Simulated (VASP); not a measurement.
A run of VASP 6.6.1 is set up as follows.

Contents of INCAR:

```
SYSTEM = Li
  PREC = Accurate
  ENCUT = 520
  EDIFF = 1E-8
  ISMEAR = -1
  SIGMA = 0.05
  LREAL = .FALSE.
  LASPH = .TRUE.
  NELM = 80
  ALGO = Normal
  ISIF = 2
  LWAVE = .FALSE.
  LCHARG = .FALSE.
  GGA = CA
  LEFG = .TRUE.
  NBANDS = 8
```

File KPOINTS:

```
regular mesh
0
G
  13 13 13
  0 0 0
```

File POSCAR:

```
Li
1.0
   -1.7850000000      1.7500000000      1.7500000000
    1.7500000000     -1.7850000000      1.7500000000
    1.7500000000      1.7500000000     -1.7850000000
Li
1
Direct
    0.0000000000      0.0000000000      0.0000000000
```

Potentials or basis: VASP PAW LDA potentials, release 64 (Li_sv).

The run is started by

```console
$ cat potpaw_LDA.64/Li_sv/POTCAR > POTCAR
$ mpirun -np 1 vasp_std > vasp.out
```

Q: Estimate the band gap on the k mesh.

A: None (metal or under the smearing width).

Electric field gradients, principal values (V/Å²):
| atom | Vxx | Vyy | Vzz |
| --- | --- | --- | --- |
| 1 Li | -0.062 | -0.062 | 0.124 |

Run time: the VASP run behind this took 19 s on one MPI rank of Intel Xeon 6975P-C. The host was shared with other jobs, which can slow a run.
